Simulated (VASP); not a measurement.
# HfZr3S8 (P-3m1) in VASP: relaxation of cell and atoms with PBE

Aim: the relaxation of cell and atoms of HfZr3S8 with PBE.

Program: VASP 6.6.1. These are calculated values, not measurements. Logs are shortened: lines on timing, memory, paths and dates and some standing lists are left out, and cuts for length are marked.

### 1 The cell of the first run

It takes space group P-3m1 (No. 164, trigonal). The conventional cell has a = 7.354 Å, b = 7.354 Å, c = 6.761 Å, α = 90.00°, β = 90.00°, γ = 120.00°. Within 3.4 Å of Hf (site symmetry -3m) lie 6 S at 2.57 Å. Within 3.4 Å of Zr (site symmetry 2/m) lie 6 S at 2.57 Å. S (site symmetry m) has 2 Zr at 2.57 Å and 1 Hf at 2.57 Å within 3.4 Å. Within 3.4 Å of S (site symmetry 3m) lie 3 Zr at 2.57 Å.

### 2 Relaxation of cell and atoms, PBE

Contents of INCAR:

```
  PREC = Accurate
  ENCUT = 500
  EDIFF = 1E-7
  ISMEAR = 0
  SIGMA = 0.02
  LREAL = False
  LASPH = True
  NELM = 120
  ALGO = Normal
  ISIF = 3
  LWAVE = False
  LCHARG = False
  GGA = PE
  IBRION = 2
  NSW = 80
  EDIFFG = -0.015
  GGA_COMPAT = False
  NELMIN = 4
```

Contents of KPOINTS:

```
regular mesh
0
Gamma
  4 6 6
```

Contents of POSCAR:

```
HfZr3S8
1.0
    0.0000000000      0.0000000000      6.7614008318
   -3.6771401639      6.3689935905      0.0000000000
   -3.6771401640     -6.3689935905      0.0000000000
Hf Zr S
1 3 8
Direct
    0.0000000000      0.0000000000      0.5000000000
    0.0000000000      0.5000000000      0.5000000000
    0.0000000000      0.0000000000      0.0000000000
    0.0000000000      0.5000000000      0.0000000000
    0.7859098689      0.8333333333      0.1666666667
    0.7859098689      0.3333333333      0.1666666667
    0.7859098689      0.8333333333      0.6666666667
    0.7859098689      0.3333333333      0.6666666667
    0.2140901311      0.1666666667      0.3333333333
    0.2140901311      0.6666666667      0.3333333333
    0.2140901311      0.1666666667      0.8333333333
    0.2140901311      0.6666666667      0.8333333333
```

Potentials or basis: VASP PAW PBE potentials, release 64 (Hf_pv, Zr_sv, S).

Launch:

```bash
cat potpaw_PBE.64/Hf_pv/POTCAR potpaw_PBE.64/Zr_sv/POTCAR potpaw_PBE.64/S/POTCAR > POTCAR
mpirun -np 1 vasp_std > vasp.out
```

OUTCAR:

```text
PREC = Accurate
   ENCUT = 500
   EDIFF = 1E-7
   ISMEAR = 0
   LREAL = False
   LASPH = True
   NELM = 120
   ISIF = 3
   GGA = PE
   IBRION = 2
   NSW = 80
   EDIFFG = -0.015
   NELMIN = 4

 ion  position               nearest neighbor table
   1  0.000  0.000  0.500-   8 2.57  10 2.57   5 2.57  11 2.57   7 2.57   9 2.57   2 3.68   2 3.68
                             4 3.68   4 3.68   3 3.68   3 3.68
   2  0.000  0.500  0.500-   7 2.57   9 2.57   6 2.57  12 2.57  10 2.57   8 2.57   1 3.68   1 3.68
                             3 3.68   3 3.68   4 3.68   4 3.68
   3  0.000  0.000  0.000-   6 2.57  12 2.57   9 2.57   7 2.57  11 2.57   5 2.57   4 3.68   4 3.68
                             2 3.68   2 3.68   1 3.68   1 3.68
   4  0.000  0.500  0.000-   5 2.57  11 2.57  10 2.57   8 2.57   6 2.57  12 2.57   3 3.68   3 3.68
                             1 3.68   1 3.68   2 3.68   2 3.68
   5  0.786  0.833  0.167-   4 2.57   1 2.57   3 2.57
   6  0.786  0.333  0.167-   3 2.57   2 2.57   4 2.57
   7  0.786  0.833  0.667-   2 2.57   3 2.57   1 2.57
   8  0.786  0.333  0.667-   1 2.57   4 2.57   2 2.57
   9  0.214  0.167  0.333-   2 2.57   3 2.57   1 2.57
  10  0.214  0.667  0.333-   1 2.57   4 2.57   2 2.57
  11  0.214  0.167  0.833-   4 2.57   1 2.57   3 2.57
  12  0.214  0.667  0.833-   3 2.57   2 2.57   4 2.57

  LATTYP: Found a hexagonal cell.
 ALAT       =     7.3542803279
 C/A-ratio  =     0.9193830709

  Lattice vectors:

 A1 = (  -3.6771401639,   6.3689935905,   0.0000000000)
 A2 = (  -3.6771401640,  -6.3689935905,   0.0000000000)
 A3 = (   0.0000000000,   0.0000000000,   6.7614008318)

Analysis of symmetry for initial positions (statically):
=====================================================================
 Subroutine PRICEL returns:
 Original cell was already a primitive cell.

 Routine SETGRP: Setting up the symmetry group for a
 hexagonal supercell.

 Subroutine GETGRP returns: Found 12 space group operations
 (whereof  4 operations were pure point group operations)
 out of a pool of 24 trial point group operations.

The static configuration has the point symmetry C_2h.
 The point group associated with its full space group is D_3d.

Analysis of symmetry for dynamics (positions and initial velocities):
=====================================================================
 Subroutine PRICEL returns:
 Original cell was already a primitive cell.

 Routine SETGRP: Setting up the symmetry group for a
 hexagonal supercell.

 Subroutine GETGRP returns: Found 12 space group operations
 (whereof  4 operations were pure point group operations)
 out of a pool of 24 trial point group operations.

The dynamic configuration has the point symmetry C_2h.
 The point group associated with its full space group is D_3d.

 Subroutine INISYM returns: Found 12 space group operations
 (whereof  4 operations are pure point group operations),
 and found     1 'primitive' translations

----------------------------------------------------------------------------------------

                                     Primitive cell

  volume of cell :     316.6997

  direct lattice vectors                    reciprocal lattice vectors
     0.000000000  0.000000000  6.761400832     0.000000000  0.000000000  0.147898346
    -3.677140164  6.368993590  0.000000000    -0.135975236  0.078505339  0.000000000
    -3.677140164 -6.368993590  0.000000000    -0.135975236 -0.078505339  0.000000000

  length of vectors
     6.761400832  7.354280328  7.354280328     0.147898346  0.157010678  0.157010678

  position of ions in fractional coordinates (direct lattice)
     0.000000000  0.000000000  0.500000000
     0.000000000  0.500000000  0.500000000
     0.000000000  0.000000000  0.000000000
     0.000000000  0.500000000  0.000000000
     0.785909869  0.833333333  0.166666667
     0.785909869  0.333333333  0.166666667
     0.785909869  0.833333333  0.666666667
     0.785909869  0.333333333  0.666666667
     0.214090131  0.166666667  0.333333333
     0.214090131  0.666666667  0.333333333
     0.214090131  0.166666667  0.833333333
     0.214090131  0.666666667  0.833333333

  ion indices of the primitive-cell ions
   primitive index   ion index
                 1           1
                 2           2
                 3           3
                 4           4
                 5           5
                 6           6
                 7           7
                 8           8
                 9           9
                10          10
                11          11
                12          12

----------------------------------------------------------------------------------------

 KPOINTS: regular mesh

Automatic generation of k-mesh.
 Grid dimensions read from file:
 generate k-points for:    4    6    6

 Generating k-lattice:

  Cartesian coordinates                     Fractional coordinates (reciprocal lattice)
     0.000000000  0.000000000  0.036974587     0.250000000  0.000000000  0.000000000
    -0.022662539  0.013084223  0.000000000     0.000000000  0.166666667 -0.000000000
    -0.022662539 -0.013084223  0.000000000     0.000000000 -0.000000000  0.166666667

  Length of vectors
     0.036974587  0.026168446  0.026168446

  Shift w.r.t. Gamma in fractional coordinates (k-lattice)
     0.000000000  0.000000000  0.000000000

 Subroutine IBZKPT returns following result:
 ===========================================

 Found     24 irreducible k-points:

 Following reciprocal coordinates:
            Coordinates               Weight
  0.000000  0.000000  0.000000      1.000000
  0.250000  0.000000  0.000000      2.000000
  0.500000  0.000000  0.000000      1.000000
  0.000000  0.166667  0.000000      6.000000
  0.250000  0.166667  0.000000      6.000000
  0.250000  0.000000  0.166667      6.000000
[... 16 lines left out ...]
  0.250000  0.333333  0.333333      4.000000
  0.500000  0.333333  0.333333      2.000000
   k-points           NKPTS =     24   k-points in BZ     NKDIM =     24   number of bands    NBANDS=     56
   number of dos      NEDOS =    301   number of ions     NIONS =     12
   total plane-waves  NPLWV = 145800
   dimension x,y,z NGX =    50 NGY =   54 NGZ =   54
   dimension x,y,z NGXF=   100 NGYF=  108 NGZF=  108
   ions per type =               1   3   8
   NGX,Y,Z   is equivalent  to a cutoff of  12.29, 12.21, 12.21 a.u.
   NGXF,Y,Z  is equivalent  to a cutoff of  24.59, 24.41, 24.41 a.u.
 SYSTEM =  unknown system
   PREC   = accura    normal or accurate (medium, high low for compatibility)
   ISTART =      0    job   : 0-new  1-cont  2-samecut
   ICHARG =      2    charge: 1-file 2-atom 10-const
   ISPIN  =      1    spin polarized calculation?
   LNONCOLLINEAR =      F non collinear calculations
   LSORBIT =      F    spin-orbit coupling
   LASPH  =      T    aspherical Exc in radial PAW
   ENCUT  =  500.0 eV  36.75 Ry    6.06 a.u.  12.33 13.41 13.41*2*pi/ulx,y,z
   NELM   =    120;   NELMIN=  4; NELMDL= -5     # of ELM steps
   EDIFF  = 0.1E-06   stopping-criterion for ELM
   LREAL  =      F    real-space projection
   EDIFFG = -.1E-01   stopping-criterion for IOM
   NSW    =     80    number of steps for IOM
   IBRION =      2    ionic relax: 0-MD 1-quasi-New 2-CG
   NFREE  =      1    steps in history (QN), initial steepest desc. (CG)
   ISIF   =      3    stress and relaxation
   ISYM   =      2    0-nonsym 1-usesym 2-fastsym
   POTIM  = 0.5000    time-step for ionic-motion
   TEBEG  =    0.0;   TEEND  =   0.0 temperature during run
   PSTRESS=    0.0 pullay stress
   NELECT =      94.0000    total number of electrons
   NUPDOWN=      -1.0000    fix difference up-down
   EMIN   =  10.00;   EMAX   =-10.00  energy-range for DOS
   EFERMI =   0.00;   METHOD = LEGACY
   ISMEAR =     0;   SIGMA  =   0.02  broadening in eV -4-tet -1-fermi 0-gaus
   EFERMI_NEDOS =   21; number of points for ismear=-14 and -15
   IALGO  =     38    algorithm
   IMIX   =      4    mixing-type and parameters
     AMIX     =   0.40;   BMIX     =  1.00
     AMIX_MAG =   1.60;   BMIX_MAG =  1.00
  volume/ion in A,a.u.               =      26.39       178.10
  Fermi-wavevector in a.u.,A,eV,Ry     =   1.092031  2.063639 16.225373  1.192531
  Thomas-Fermi vector in A             =   2.228288
   LORBIT       =      0    0 simple, 1 ext, 2 COOP (PROOUT), +10 PAW based schemes
   GGA     = PE    functional components
   LHFCALC =     F    Hartree Fock is set to
   AEXX    =    0.0000 exact exchange contribution
   IVDW    =     0    specifies the selected vdW correction
   LEPSILON=     F    determine dielectric tensor
   LRPA    =     F    only Hartree local field effects (RPA)
 conjugate gradient relaxation of ions
 non-spin polarized calculation
 Gauss-broadening in eV      SIGMA  =   0.02
  energy-cutoff  :      500.00
  volume of cell :      316.70
 maximum number of plane-waves:      8071
 NGX is ok and might be reduce to    50
   NGX = 25   NGY = 27   NGZ = 27

--------------------------------------- Ionic step        1  -------------------------------------------

 number of electron      93.9999997 magnetization

 Free energy of the ion-electron system (eV)
  ---------------------------------------------------
  ext. energy  EPLUGINS =         0.00000000
  ---------------------------------------------------
  free energy    TOTEN  =       -87.24328657 eV

  energy without entropy =      -87.24328657  energy(sigma->0) =      -87.24328657

------------------------ aborting loop because EDIFF is reached ----------------------------------------

  FORCE on cell =-STRESS in cart. coord.  units (eV):
  Direction    XX          YY          ZZ          XY          YZ          ZX
  --------------------------------------------------------------------------------------
  -------------------------------------------------------------------------------------
  Total       -0.3443430     -0.3443430     -0.1626548     -0.0000000     -0.0000000     -0.0000000
  in kB       -1.7420241     -1.7420241     -0.8228674     -0.0000000     -0.0000000     -0.0000000
  external PRESSURE =      -1.4356385 kB  Pullay stress =       0.0000000 kB
[... 169 lines left out ...]
  energy  without entropy=      -87.2528516513  energy(sigma->0) =      -87.25285165

--------------------------------------- Ionic step        5  -------------------------------------------

 number of electron      94.0000003 magnetization

 Free energy of the ion-electron system (eV)
  ---------------------------------------------------
  ext. energy  EPLUGINS =         0.00000000
  ---------------------------------------------------
  free energy    TOTEN  =       -87.25437017 eV

  energy without entropy =      -87.25437017  energy(sigma->0) =      -87.25437017

 E-fermi :   2.7653     XC(G=0):  -8.6643

 val. band max:        2.6721635665   @ k =   0.0000   0.0000   0.0000
 cond. band min:       3.7794276754   @ k =   0.5000   0.0000   0.0000
 fundamental gap:      1.1072641090
 Fermi energy:         2.7652605319

 k-point     1 :       0.0000    0.0000    0.0000
  band No.  band energies     occupation
      1     -46.2394      2.00000
      2     -46.2256      2.00000
      3     -46.2256      2.00000
      4     -27.9147      2.00000
      5     -27.9142      2.00000
      6     -27.9142      2.00000
[... 1444 lines left out ...]
  FREE ENERGIE OF THE ION-ELECTRON SYSTEM (eV)
  ---------------------------------------------------
  free  energy   TOTEN  =       -87.2543701701 eV

  energy  without entropy=      -87.2543701701  energy(sigma->0) =      -87.25437017

 reached required accuracy - stopping structural energy minimisation
```

It took 23 min on 1 thread of AMD EPYC 9755, shared host; peak memory 0.57 GiB.

Results:

```
Free energy                           : -87.2544 eV
Relaxed volume                        : 26.34 Å³/atom
Relaxed cell                          : a = 6.762 Å, b = 7.347 Å, c = 7.347 Å, α = 120.00°, β = 90.00°, γ = 90.00°
Space group after relaxing (to 0.1 Å) : P-3m1 (No. 164)
Energy gained by relaxing             : 0.9 meV/atom
Ionic steps                           : 5
Pressure after relaxing               : 0.0 GPa
Largest force after relaxing          : 0.007 eV/Å
Band gap on the k mesh                : 1.11 eV (least direct gap 1.13 eV)
```

Forces in eV/Å, atoms in the order of the input:
```
Hf   0.000  0.000  0.000
Zr   0.000  0.000  0.000
Zr   0.000  0.000  0.000
Zr   0.000  0.000  0.000
S   -0.002 -0.001 -0.006
S    0.000  0.000  0.007
S    0.000  0.002 -0.006
S    0.002 -0.001 -0.006
S    0.000 -0.002  0.006
S   -0.002  0.001  0.006
S    0.002  0.001  0.006
S    0.000  0.000 -0.007
```

Step by step:
| step | energy change (eV) | largest force (eV/Å) | pressure (GPa) | volume (Å³) |
| --- | --- | --- | --- | --- |
| 1 | 0.0000 | 0.2009 | -0.14 | 316.70 |
| 2 | -0.0086 | 0.0928 | 0.15 | 315.62 |
| 3 | -0.0096 | 0.0638 | 0.29 | 315.13 |
| 4 | -0.0096 | 0.0680 | -0.31 | 317.03 |
| 5 | -0.0111 | 0.0075 | -0.01 | 316.07 |

Final structure:
```
CELL_PARAMETERS angstrom
0.00000 0.00000 6.76166
-3.67343 6.36257 0.00000
-3.67343 -6.36257 0.00000
ATOMIC_POSITIONS crystal
Hf 0.00000 0.00000 0.50000
Zr 0.00000 0.50000 0.50000
Zr 0.00000 0.00000 0.00000
Zr 0.00000 0.50000 0.00000
S 0.78605 0.83468 0.16935
S 0.78506 0.33333 0.16667
S 0.78605 0.83468 0.66532
S 0.78605 0.33065 0.66532
S 0.21395 0.16532 0.33468
S 0.21395 0.66935 0.33468
S 0.21395 0.16532 0.83065
S 0.21494 0.66667 0.83333
```

Caveat: spin-orbit coupling is left out, which moves the levels of the heavy elements; this functional lacks dispersion, which binds layers or chains, so the pressure and a relaxed spacing across them are unreliable. A k mesh can miss the band edges.
